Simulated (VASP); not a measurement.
# CaSnF4 (F-43m) in VASP: further runs, part 2 of 2

VASP 6.6.1. The steps go on from the part before.

**3. Relaxation of cell and atoms, PBE**

File INCAR:

```
PREC     = Accurate       # precision mode
ENCUT    = 600            # plane-wave cutoff, eV
EDIFF    = 1E-6           # SCF threshold, eV
ISMEAR   = 0              # smearing method
SIGMA    = 0.02           # smearing width, eV
LREAL    = F              # projectors in reciprocal space
LASPH    = T              # aspherical terms in the spheres
NELM     = 100            # most SCF steps
ALGO     = Normal         # electronic algorithm
ISIF     = 3              # what is computed and relaxed
LWAVE    = F              # write WAVECAR
LCHARG   = F              # write CHGCAR
GGA      = PE             # functional
IBRION   = 2              # ionic algorithm
NSW      = 100            # ionic steps
EDIFFG   = -0.01          # ionic threshold
```

File KPOINTS:

```
regular mesh
0
Gamma
  8 8 8
```

File POSCAR:

```
CaSnF4
1.0
    0.0000000000      3.4521887339      3.4521887339
    3.4521887339      0.0000000000      3.4521887339
    3.4521887339      3.4521887339      0.0000000000
Ca Sn F
1 1 4
Direct
    0.0000000000      0.0000000000      0.0000000000
    0.7500000000      0.7500000000      0.7500000000
    0.3749175426      0.8752473723      0.3749175426
    0.3749175426      0.3749175426      0.8752473723
    0.8752473723      0.3749175426      0.3749175426
    0.3749175426      0.3749175426      0.3749175426
```

Potentials or basis: VASP PAW PBE potentials, release 64 (Ca_sv, Sn_d, F).

On the command line:

```bash
$ cat potpaw_PBE.64/Ca_sv/POTCAR potpaw_PBE.64/Sn_d/POTCAR potpaw_PBE.64/F/POTCAR > POTCAR
$ mpirun -np 1 vasp_std > vasp.out
```

OUTCAR:

```text
PREC = Accurate
   ENCUT = 600
   EDIFF = 1E-6
   ISMEAR = 0
   LREAL = F
   LASPH = T
   NELM = 100
   ISIF = 3
   GGA = PE
   IBRION = 2
   NSW = 100
   EDIFFG = -0.01

 ion  position               nearest neighbor table
   1  0.000  0.000  0.000-   2 2.99   2 2.99   2 2.99   2 2.99
   2  0.750  0.750  0.750-   1 2.99   1 2.99   1 2.99   1 2.99
   3  0.375  0.875  0.375-
   4  0.375  0.375  0.875-
   5  0.875  0.375  0.375-
   6  0.375  0.375  0.375-

  LATTYP: Found a face centered cubic cell.
 ALAT       =     6.9043774678

  Lattice vectors:

 A1 = (   0.0000000000,   3.4521887339,   3.4521887339)
 A2 = (   3.4521887339,   0.0000000000,   3.4521887339)
 A3 = (   3.4521887339,   3.4521887339,   0.0000000000)

Analysis of symmetry for initial positions (statically):
=====================================================================
 Subroutine PRICEL returns:
 Original cell was already a primitive cell.

 Routine SETGRP: Setting up the symmetry group for a
 face centered cubic supercell.

 Subroutine GETGRP returns: Found 24 space group operations
 (whereof 24 operations were pure point group operations)
 out of a pool of 48 trial point group operations.

The static configuration has the point symmetry T_d .

Analysis of symmetry for dynamics (positions and initial velocities):
=====================================================================
 Subroutine PRICEL returns:
 Original cell was already a primitive cell.

 Routine SETGRP: Setting up the symmetry group for a
 face centered cubic supercell.

 Subroutine GETGRP returns: Found 24 space group operations
 (whereof 24 operations were pure point group operations)
 out of a pool of 48 trial point group operations.

The dynamic configuration has the point symmetry T_d .

 Subroutine INISYM returns: Found 24 space group operations
 (whereof 24 operations are pure point group operations),
 and found     1 'primitive' translations

----------------------------------------------------------------------------------------

                                     Primitive cell

  volume of cell :      82.2837

  direct lattice vectors                    reciprocal lattice vectors
     0.000000000  3.452188734  3.452188734    -0.144835650  0.144835650  0.144835650
     3.452188734  0.000000000  3.452188734     0.144835650 -0.144835650  0.144835650
     3.452188734  3.452188734  0.000000000     0.144835650  0.144835650 -0.144835650

  length of vectors
     4.882132127  4.882132127  4.882132127     0.250862705  0.250862705  0.250862705

  position of ions in fractional coordinates (direct lattice)
     0.000000000  0.000000000  0.000000000
     0.750000000  0.750000000  0.750000000
     0.374917543  0.875247372  0.374917543
[... 122 lines left out ...]

--------------------------------------- Ionic step        1  -------------------------------------------

 number of electron      52.0000010 magnetization

 Free energy of the ion-electron system (eV)
  ---------------------------------------------------
  ext. energy  EPLUGINS =         0.00000000
  ---------------------------------------------------
  free energy    TOTEN  =       -22.66496940 eV

  energy without entropy =      -22.66496940  energy(sigma->0) =      -22.66496940

------------------------ aborting loop because EDIFF is reached ----------------------------------------

  FORCE on cell =-STRESS in cart. coord.  units (eV):
  Direction    XX          YY          ZZ          XY          YZ          ZX
  --------------------------------------------------------------------------------------
  -------------------------------------------------------------------------------------
  Total       -0.1530058     -0.1530058     -0.1530058      0.0000000      0.0000000      0.0000000
  in kB       -2.9792359     -2.9792359     -2.9792359      0.0000000      0.0000000      0.0000000
  external PRESSURE =      -2.9792359 kB  Pullay stress =       0.0000000 kB

 VOLUME and BASIS-vectors are now :
 -----------------------------------------------------------------------------
  energy-cutoff  :      600.00
  volume of cell :       82.28
      direct lattice vectors                 reciprocal lattice vectors
     0.000000000  3.452188734  3.452188734    -0.144835650  0.144835650  0.144835650
     3.452188734  0.000000000  3.452188734     0.144835650 -0.144835650  0.144835650
     3.452188734  3.452188734  0.000000000     0.144835650  0.144835650 -0.144835650

 POSITION                                       TOTAL-FORCE (eV/Angst)
 -----------------------------------------------------------------------------------
      0.00000      0.00000      0.00000        -0.000000     -0.000000      0.000000
      5.17828      5.17828      5.17828        -0.000000     -0.000000      0.000000
      4.31581      2.58857      4.31581         0.001569     -0.001569      0.001569
      4.31581      4.31581      2.58857         0.001569      0.001569     -0.001569
      2.58857      4.31581      4.31581        -0.001569      0.001569      0.001569
      2.58857      2.58857      2.58857        -0.001569     -0.001569     -0.001569
 -----------------------------------------------------------------------------------
    total drift:                               -0.000001     -0.000001     -0.000001

  FREE ENERGIE OF THE ION-ELECTRON SYSTEM (eV)
  ---------------------------------------------------
  free  energy   TOTEN  =       -22.6649694044 eV

  energy  without entropy=      -22.6649694044  energy(sigma->0) =      -22.66496940

--------------------------------------- Ionic step        2  -------------------------------------------

 number of electron      52.0000006 magnetization

 Free energy of the ion-electron system (eV)
  ---------------------------------------------------
  ext. energy  EPLUGINS =         0.00000000
  ---------------------------------------------------
  free energy    TOTEN  =       -22.66525732 eV

  energy without entropy =      -22.66525732  energy(sigma->0) =      -22.66525732

 E-fermi :   3.6864     XC(G=0): -10.4489

 val. band max:        3.5946927023   @ k =   0.0000   0.0000   0.0000
 cond. band min:       4.5726527038   @ k =   0.2500   0.0000   0.0000
 fundamental gap:      0.9779600015
 Fermi energy:         3.6864029192

 k-point     1 :       0.0000    0.0000    0.0000
  band No.  band energies     occupation
      1     -37.6793      2.00000
      2     -18.9276      2.00000
      3     -18.9276      2.00000
      4     -18.9276      2.00000
      5     -18.6903      2.00000
      6     -18.6903      2.00000
[... 805 lines left out ...]
     30       7.9059      0.00000
     31       8.1010      0.00000

 [... further k-points ...]

------------------------ aborting loop because EDIFF is reached ----------------------------------------

  FORCE on cell =-STRESS in cart. coord.  units (eV):
  Direction    XX          YY          ZZ          XY          YZ          ZX
  --------------------------------------------------------------------------------------
  -------------------------------------------------------------------------------------
  Total       -0.0119938     -0.0119938     -0.0119938     -0.0000000      0.0000000     -0.0000000
  in kB       -0.2344001     -0.2344001     -0.2344001     -0.0000000      0.0000000     -0.0000000
  external PRESSURE =      -0.2344001 kB  Pullay stress =       0.0000000 kB

 VOLUME and BASIS-vectors are now :
 -----------------------------------------------------------------------------
  energy-cutoff  :      600.00
  volume of cell :       81.98
      direct lattice vectors                 reciprocal lattice vectors
     0.000000000  3.447941733  3.447941733    -0.145014051  0.145014051  0.145014051
     3.447941733  0.000000000  3.447941733     0.145014051 -0.145014051  0.145014051
     3.447941733  3.447941733  0.000000000     0.145014051  0.145014051 -0.145014051

 POSITION                                       TOTAL-FORCE (eV/Angst)
 -----------------------------------------------------------------------------------
      6.89588      3.44794      3.44794         0.000000      0.000000      0.000000
      5.17191      5.17191      5.17191         0.000000      0.000000      0.000000
      4.31057      2.58531      4.31057         0.000297     -0.000297      0.000297
      4.31057      4.31057      2.58531         0.000297      0.000297     -0.000297
      2.58531      4.31057      4.31057        -0.000297      0.000297      0.000297
      2.58531      2.58531      2.58531        -0.000297     -0.000297     -0.000297
 -----------------------------------------------------------------------------------
    total drift:                               -0.000001     -0.000001     -0.000001

  FREE ENERGIE OF THE ION-ELECTRON SYSTEM (eV)
  ---------------------------------------------------
  free  energy   TOTEN  =       -22.6652573167 eV

  energy  without entropy=      -22.6652573167  energy(sigma->0) =      -22.66525732

 reached required accuracy - stopping structural energy minimisation
```

Run time: 2.9 min. Hardware: 1 thread of Intel Xeon Platinum 8259CL at 2.50GHz (Skylake/Cascade Lake), shared host; peak memory 0.31 GiB.

What came out:

* Free energy: -22.6653 eV
* Relaxed volume: 13.66 Å³/atom
* Relaxed cell: a = 4.876 Å, b = 4.876 Å, c = 4.876 Å, α = 60.00°, β = 60.00°, γ = 60.00°
* Space group after relaxing (to 0.1 Å): F-43m (No. 216)
* Energy gained by relaxing: 0.0 meV/atom
* Ionic steps: 2
* Pressure after relaxing: 0.0 GPa
* Band gap on the k mesh: 0.98 eV (least direct gap 1.02 eV)

Step by step:
```
step  energy change (eV)  largest force (eV/Å)  pressure (GPa)  volume (Å³)
   1              0.0000                0.0027           -0.30        82.28
   2             -0.0003                0.0005           -0.02        81.98
```

Final structure:
```
CELL_PARAMETERS angstrom
0.00000 3.44794 3.44794
3.44794 0.00000 3.44794
3.44794 3.44794 0.00000
ATOMIC_POSITIONS crystal
Ca 0.00000 0.00000 0.00000
Sn 0.75000 0.75000 0.75000
F 0.37491 0.87528 0.37491
F 0.37491 0.37491 0.87528
F 0.87528 0.37491 0.37491
F 0.37491 0.37491 0.37491
```

Levels at points of the mesh, in eV from the valence-band top:
| k point | band 24 | band 25 | band 26 | band 27 | band 28 | band 29 |
| --- | --- | --- | --- | --- | --- | --- |
| (0.00, 0.00, 0.00) | 0.00 | 0.00 | 0.00 | 1.49 | 1.49 | 1.49 |
| (0.50, 0.00, 0.00) | -1.12 | -0.06 | -0.06 | 1.24 | 2.12 | 2.12 |
| (0.50, 0.50, 0.00) | -1.48 | -0.18 | -0.18 | 1.70 | 1.97 | 1.97 |

Caveat: spin-orbit coupling is left out, which moves the levels of the heavy elements. A k mesh can miss the band edges.
